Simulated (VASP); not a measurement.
Set up this calculation in VASP 6.6.1, as the native input.

| Item | Value |
| --- | --- |
| Task | work function |
| Functional | PBE |
| Potentials or basis | VASP PAW PBE potentials, release 64 (I, Mn_pv) |
| Cutoff | 520 eV |
| k mesh | 7 × 7 × 1 |
| Occupations | fermi-dirac, width 0.05 eV |
| Spin | collinear spin, ferromagnetic start |
| Starting moments | [0.0, 0.0, 0.0, 0.0, 4.0, 4.0] μB |
| Dipole correction | yes |
| Further INCAR settings | ALGO = Normal; EDIFF = 1e-06; EFIELD = -0.1 |

The structure of MnI2 lies in POSCAR:

```
MnI2
1.0
    4.1600018707      0.0000000000      0.0000000000
   -2.0800009353      3.6026672998      0.0000000000
    0.0000000000      0.0000000000     25.2300000000
I Mn
4 2
Direct
    0.6666666667      0.3333333334      0.2972651605
    0.3333333333      0.6666666666      0.4324217202
    0.6666666667      0.3333333334      0.5675782798
    0.3333333333      0.6666666666      0.7027348395
    0.0000000000      0.0000000000      0.3648434403
    0.0000000000      0.0000000000      0.6351565597
```

One way to write it, as run:

INCAR

```
PREC = Accurate
ENCUT = 520
EDIFF = 1E-6
ISMEAR = -1
SIGMA = 0.05
LREAL = False
LASPH = True
NELM = 100
ALGO = Normal
ISIF = 2
LWAVE = False
LCHARG = False
ISPIN = 2
MAGMOM = 0 0 0 0 4 4
LORBIT = 11
LMAXMIX = 4
LDIPOL = True
IDIPOL = 3
DIPOL = 0.5 0.5 0.500
GGA = PE
EFIELD = -0.1
LVHAR = True
LVACPOTAV = True
```

KPOINTS

```
Automatic mesh
0
Gamma
  7 7 1
```

Potentials or basis: VASP PAW PBE potentials, release 64 (I, Mn_pv).

Run with:

```console
$ cat potpaw_PBE.64/I/POTCAR potpaw_PBE.64/Mn_pv/POTCAR > POTCAR
$ mpirun -np 1 vasp_std > vasp.out
```

Results of the run:

* Largest force: 0.397 eV/Å
* Band gap on the k mesh: 1.08 eV, indirect (least direct gap 1.27 eV)
* Net moment: 10.00 μB per cell
* Site moments: I +0.09, +0.10; Mn +4.39 μB
* Valence electrons inside the program's atomic spheres: I 4.30, 4.31; Mn 11.24
* Ionisation potential of the upper face: 5.98 eV

Caveat: spin-orbit coupling is left out, which moves the levels of the heavy elements; the cell's inner coordinates are idealised or old, which leaves forces on the atoms.

Wall time 8.1 min on 1 thread of Intel(R) Xeon(R) 6975P-C (Granite Rapids), with other jobs on the host, peak memory 0.68 GiB.
